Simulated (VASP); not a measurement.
# RbLuSe2 (R-3m) in VASP: further runs, part 2 of 3

VASP 6.6.1. The steps go on from the part before.

## 3. Electric field gradients, PBEsol (zz strain of -2 %)

Contents of INCAR:

```
ALGO = Normal ; EDIFF = 1E-8
ENCUT = 520 ; GGA = PS
ISIF = 2 ; ISMEAR = -1
LASPH = T ; LCHARG = F
LEFG = T ; LREAL = F
LWAVE = F ; NBANDS = 31
NELM = 60 ; PREC = Accurate
SIGMA = 0.03
```

Contents of KPOINTS:

```
k-points
0
Gamma
  7 7 7
```

Contents of POSCAR:

```
RbLuSe2
1.0
    2.0647010171      1.1920556880      7.7139034000
   -2.0647010171      1.1920556880      7.7139034000
    0.0000000000     -2.3841113760      7.7139034000
Rb Lu Se
1 1 2
Direct
    0.0000000000      0.0000000000      0.0000000000
    0.5000000000      0.5000000000      0.5000000000
    0.2317900000      0.2317900000      0.2317900000
    0.7682100000      0.7682100000      0.7682100000
```

Potentials or basis: VASP PAW PBE potentials, release 64 (Rb_sv, Lu, Se).

On the command line:

```
$ cat potpaw_PBE.64/Rb_sv/POTCAR potpaw_PBE.64/Lu/POTCAR potpaw_PBE.64/Se/POTCAR > POTCAR
$ mpirun -np 1 vasp_std > vasp.out
```

OUTCAR:

```text
EDIFF = 1E-8
   ENCUT = 520
   GGA = PS
   ISIF = 2
   ISMEAR = -1
   LASPH = T
   LREAL = F
   NELM = 60
   PREC = Accurate

 ion  position               nearest neighbor table
   1  0.000  0.000  0.000-   4 3.35   3 3.35   4 3.35   4 3.35   3 3.35   3 3.35   2 4.53   2 4.53
                             2 4.53   2 4.53   2 4.53   2 4.53
   2  0.500  0.500  0.500-   3 2.82   4 2.82   3 2.82   3 2.82   4 2.82   4 2.82   1 4.53   1 4.53
                             1 4.53   1 4.53   1 4.53   1 4.53
   3  0.232  0.232  0.232-   2 2.82   2 2.82   2 2.82   1 3.35   1 3.35   1 3.35
   4  0.768  0.768  0.768-   2 2.82   2 2.82   2 2.82   1 3.35   1 3.35   1 3.35

  LATTYP: Found a trigonal (rhomboedric) cell.
 ALAT       =     8.0739267223
 COS(alpha) =     0.8692099421

  Lattice vectors:

 A1 = (   2.0647010171,   1.1920556880,   7.7139034000)
 A2 = (  -2.0647010171,   1.1920556880,   7.7139034000)
 A3 = (   0.0000000000,  -2.3841113760,   7.7139034000)

Analysis of symmetry for initial positions (statically):
=====================================================================
 Subroutine PRICEL returns:
 Original cell was already a primitive cell.

 Routine SETGRP: Setting up the symmetry group for a
[... 1020 lines left out ...]
      0.00000      0.00000     17.77769        -0.000000      0.000000      0.034319
 -----------------------------------------------------------------------------------
    total drift:                               -0.000000      0.000000     -0.000000

  FREE ENERGIE OF THE ION-ELECTRON SYSTEM (eV)
  ---------------------------------------------------
  free  energy   TOTEN  =       -20.3998350325 eV

  energy  without entropy=      -20.3998350325  energy(sigma->0) =      -20.39983503

 Electric field gradients (V/A^2)
---------------------------------------------------------------------
 ion       V_xx      V_yy      V_zz      V_xy      V_xz      V_yz
---------------------------------------------------------------------
   1      20.833    20.833   -41.667     0.000     0.000    -0.000
   2     -12.238   -12.238    24.476     0.000    -0.000    -0.000
   3       7.379     7.379   -14.757     0.000     0.000    -0.000
   4       7.379     7.379   -14.757    -0.000    -0.000    -0.000
---------------------------------------------------------------------

 Electric field gradients after diagonalization (V/A^2)
 (convention: |V_zz| > |V_xx| > |V_yy|)
----------------------------------------------------------------------
 ion       V_xx      V_yy      V_zz     asymmetry (V_yy - V_xx)/ V_zz
----------------------------------------------------------------------
   1      20.833    20.833   -41.667       0.000
   2     -12.238   -12.238    24.476       0.000
   3       7.379     7.379   -14.757       0.000
   4       7.379     7.379   -14.757       0.000
----------------------------------------------------------------------

           NMR quadrupolar parameters

 Cq : quadrupolar parameter    Cq=e*Q*V_zz/h
 eta: asymmetry parameters     (V_yy - V_xx)/ V_zz
 Q  : nuclear electric quadrupole moment in mb (millibarn)
----------------------------------------------------------------------
 ion       Cq(MHz)       eta       Q (mb)
----------------------------------------------------------------------
   1      -0.101       0.000       1.000
   2       0.059       0.000       1.000
   3      -0.036       0.000       1.000
   4      -0.036       0.000       1.000
----------------------------------------------------------------------
```

OSZICAR:

```text
N       E                     dE             d eps       ncg     rms          rms(c)
DAV:   1     0.324118359694E+03    0.32412E+03   -0.19164E+04  3934   0.378E+03
DAV:   2     0.195794724823E+02   -0.30454E+03   -0.28649E+03  3490   0.624E+02
DAV:   3    -0.181310531315E+02   -0.37711E+02   -0.37063E+02  3509   0.118E+02
[... 10 lines left out ...]
DAV:  14    -0.203998349826E+02   -0.51459E-08   -0.12056E-06  4122   0.845E-03    0.269E-03
DAV:  15    -0.203998350619E+02   -0.79372E-07   -0.57431E-07  3626   0.544E-03    0.785E-04
DAV:  16    -0.203998349989E+02    0.63073E-07   -0.11282E-07  3628   0.317E-03    0.353E-04
DAV:  17    -0.203998350116E+02   -0.12709E-07   -0.33947E-08  3539   0.142E-03    0.325E-04
DAV:  18    -0.203998350319E+02   -0.20345E-07   -0.62312E-09  2043   0.112E-03    0.825E-05
DAV:  19    -0.203998350325E+02   -0.62209E-09   -0.41064E-09  1931   0.359E-04
   1 F= -.20399835E+02 E0= -.20399835E+02  d E =-.121727E-10
```

Wall time 4.7 min (1 thread of Intel Xeon 6975P-C (Granite Rapids), shared host); peak memory 0.6 GiB.

Results:

| Item | Value |
| --- | --- |
| Free energy | -20.3998 eV |
| Pressure | 0.0 GPa |
| Largest force | 0.034 eV/Å |
| Band gap on the k mesh | 1.85 eV (least direct gap 2.67 eV) |
| Largest electric field gradient by atom | Rb -41.7; Lu +24.5; Se -14.8 V/Å² |

Forces on the atoms (eV/Å):
```
Rb   0.000  0.000  0.000
Lu   0.000  0.000  0.000
Se   0.000  0.000 -0.034
Se   0.000  0.000  0.034
```

Stress tensor (GPa, compression positive):
```
-0.37  0.00  0.00
 0.00 -0.37  0.00
 0.00  0.00  0.89
```

Levels at points of the mesh, in eV from the valence-band top:
```csv
k point,band 19,band 20,band 21,band 22,band 23,band 24,band 25,band 26,band 27,band 28
"(0.00, 0.00, 0.00)",-1.76,-1.76,-0.26,0.00,0.00,2.70,3.04,3.16,3.16,4.78
```

Electric field gradients, principal values (V/Å²):
| atom | least | middle | greatest (by size) |
| --- | --- | --- | --- |
| 1 Rb | 20.833 | 20.833 | -41.667 |
| 2 Lu | -12.238 | -12.238 | 24.476 |
| 3 Se | 7.379 | 7.379 | -14.757 |
| 4 Se | 7.379 | 7.379 | -14.757 |

Caveat: the cell differs from its parent crystal (zz strain of -2 %); without QUAD_EFG the Cq values of the log hold for a quadrupole moment of 1 mb, not for the nuclei; the PAW data sets were made with another functional, which shifts forces and pressure a little; spin-orbit coupling is left out, which moves the levels of the heavy elements; an odd mesh through Γ misses points on the zone boundary, where band edges can lie.

## 4. Electric field gradients, PBEsol (zz strain of -2 %)

Contents of INCAR:

```
SYSTEM = RbLuSe2
ALGO = Normal
EDIFF = 1E-8
ENCUT = 520
GGA = PS
ISIF = 2
ISMEAR = -1
LASPH = .TRUE.
LCHARG = .FALSE.
LEFG = .TRUE.
LREAL = .FALSE.
LWAVE = .FALSE.
NBANDS = 31
NELM = 60
PREC = Accurate
SIGMA = 0.03
```

Contents of KPOINTS:

```
k-points
0
G
  7 7 7
  0 0 0
```

POSCAR is that of step 3.

Potentials or basis: VASP PAW PBE potentials, release 64 (Rb_sv, Lu, Se).

On the command line:

```
$ cat potpaw_PBE.64/Rb_sv/POTCAR potpaw_PBE.64/Lu/POTCAR potpaw_PBE.64/Se/POTCAR > POTCAR
$ mpirun -np 1 vasp_std > vasp.out
```

OUTCAR:

```text
SYSTEM = RbLuSe2
   EDIFF = 1E-8
   ENCUT = 520
   GGA = PS
   ISIF = 2
   ISMEAR = -1
   LASPH = .TRUE.
   LREAL = .FALSE.
   NELM = 60
   PREC = Accurate

 ion  position               nearest neighbor table
   1  0.000  0.000  0.000-   4 3.35   3 3.35   4 3.35   4 3.35   3 3.35   3 3.35   2 4.53   2 4.53
                             2 4.53   2 4.53   2 4.53   2 4.53
   2  0.500  0.500  0.500-   3 2.82   4 2.82   3 2.82   3 2.82   4 2.82   4 2.82   1 4.53   1 4.53
                             1 4.53   1 4.53   1 4.53   1 4.53
   3  0.232  0.232  0.232-   2 2.82   2 2.82   2 2.82   1 3.35   1 3.35   1 3.35
   4  0.768  0.768  0.768-   2 2.82   2 2.82   2 2.82   1 3.35   1 3.35   1 3.35

  LATTYP: Found a trigonal (rhomboedric) cell.
[... 1048 lines left out ...]
---------------------------------------------------------------------
   1      20.833    20.833   -41.667     0.000     0.000    -0.000
   2     -12.238   -12.238    24.476     0.000    -0.000    -0.000
   3       7.379     7.379   -14.757     0.000     0.000    -0.000
   4       7.379     7.379   -14.757    -0.000    -0.000    -0.000
---------------------------------------------------------------------

 Electric field gradients after diagonalization (V/A^2)
 (convention: |V_zz| > |V_xx| > |V_yy|)
----------------------------------------------------------------------
 ion       V_xx      V_yy      V_zz     asymmetry (V_yy - V_xx)/ V_zz
----------------------------------------------------------------------
   1      20.833    20.833   -41.667       0.000
   2     -12.238   -12.238    24.476       0.000
   3       7.379     7.379   -14.757       0.000
   4       7.379     7.379   -14.757       0.000
----------------------------------------------------------------------

           NMR quadrupolar parameters

 Cq : quadrupolar parameter    Cq=e*Q*V_zz/h
 eta: asymmetry parameters     (V_yy - V_xx)/ V_zz
 Q  : nuclear electric quadrupole moment in mb (millibarn)
----------------------------------------------------------------------
 ion       Cq(MHz)       eta       Q (mb)
----------------------------------------------------------------------
   1      -0.101       0.000       1.000
   2       0.059       0.000       1.000
   3      -0.036       0.000       1.000
   4      -0.036       0.000       1.000
----------------------------------------------------------------------
```

OSZICAR:

```text
N       E                     dE             d eps       ncg     rms          rms(c)
DAV:   1     0.324118377041E+03    0.32412E+03   -0.19164E+04  3934   0.378E+03
DAV:   2     0.195794866258E+02   -0.30454E+03   -0.28649E+03  3490   0.624E+02
DAV:   3    -0.181310528602E+02   -0.37711E+02   -0.37063E+02  3509   0.118E+02
[... 10 lines left out ...]
DAV:  14    -0.203998349825E+02   -0.51405E-08   -0.12056E-06  4122   0.845E-03    0.269E-03
DAV:  15    -0.203998350619E+02   -0.79413E-07   -0.57431E-07  3626   0.544E-03    0.785E-04
DAV:  16    -0.203998349989E+02    0.63064E-07   -0.11282E-07  3628   0.317E-03    0.353E-04
DAV:  17    -0.203998350117E+02   -0.12780E-07   -0.33951E-08  3539   0.142E-03    0.325E-04
DAV:  18    -0.203998350320E+02   -0.20307E-07   -0.62376E-09  2043   0.112E-03    0.825E-05
DAV:  19    -0.203998350325E+02   -0.54933E-09   -0.41007E-09  1931   0.359E-04
   1 F= -.20399835E+02 E0= -.20399835E+02  d E =-.121727E-10
```

stdout:

```text
POSCAR found type information on POSCAR RbLuSe
 POSCAR found :  3 types and       4 ions
 scaLAPACK will be used
 -----------------------------------------------------------------------------
|                                                                             |
|                                                                             |
|     You enforced a specific xc type in the INCAR file but a different       |
|     I HOPE YOU KNOW WHAT YOU ARE DOING!                                     |
|                                                                             |
 -----------------------------------------------------------------------------

 LDA part: xc-table for (Slater+PW92), standard interpolation
 POSCAR, INCAR and KPOINTS ok, starting setup
 FFT: planning ... GRIDC
 FFT: planning ... GRID_SOFT
 FFT: planning ... GRID
 WAVECAR not read
 entering main loop
ion   1

ion   2

ion   3

ion   4
```

Wall time 26 min (1 thread of Oxide Virtual Turin-like, shared host); peak memory 0.56 GiB.

Results:

```
Free energy                             : -20.3998 eV
Pressure                                : 0.0 GPa
Largest force                           : 0.034 eV/Å
Band gap on the k mesh                  : 1.85 eV (least direct gap 2.67 eV)
Largest electric field gradient by atom : Rb -41.7; Lu +24.5; Se -14.8 V/Å²
```

Forces in eV/Å, atoms in the order of the input:
```
Rb   0.000  0.000  0.000
Lu   0.000  0.000  0.000
Se   0.000  0.000 -0.034
Se   0.000  0.000  0.034
```

Electric field gradients, principal values (V/Å²):
```csv
atom,least,middle,greatest (by size)
1 Rb,20.833,20.833,-41.667
2 Lu,-12.238,-12.238,24.476
3 Se,7.379,7.379,-14.757
4 Se,7.379,7.379,-14.757
```

Caveat: the cell differs from its parent crystal (zz strain of -2 %); without QUAD_EFG the Cq values of the log hold for a quadrupole moment of 1 mb, not for the nuclei; the PAW data sets were made with another functional, which shifts forces and pressure a little; spin-orbit coupling is left out, which moves the levels of the heavy elements; an odd mesh through Γ misses points on the zone boundary, where band edges can lie.

(Continued in part 3 of 3.)
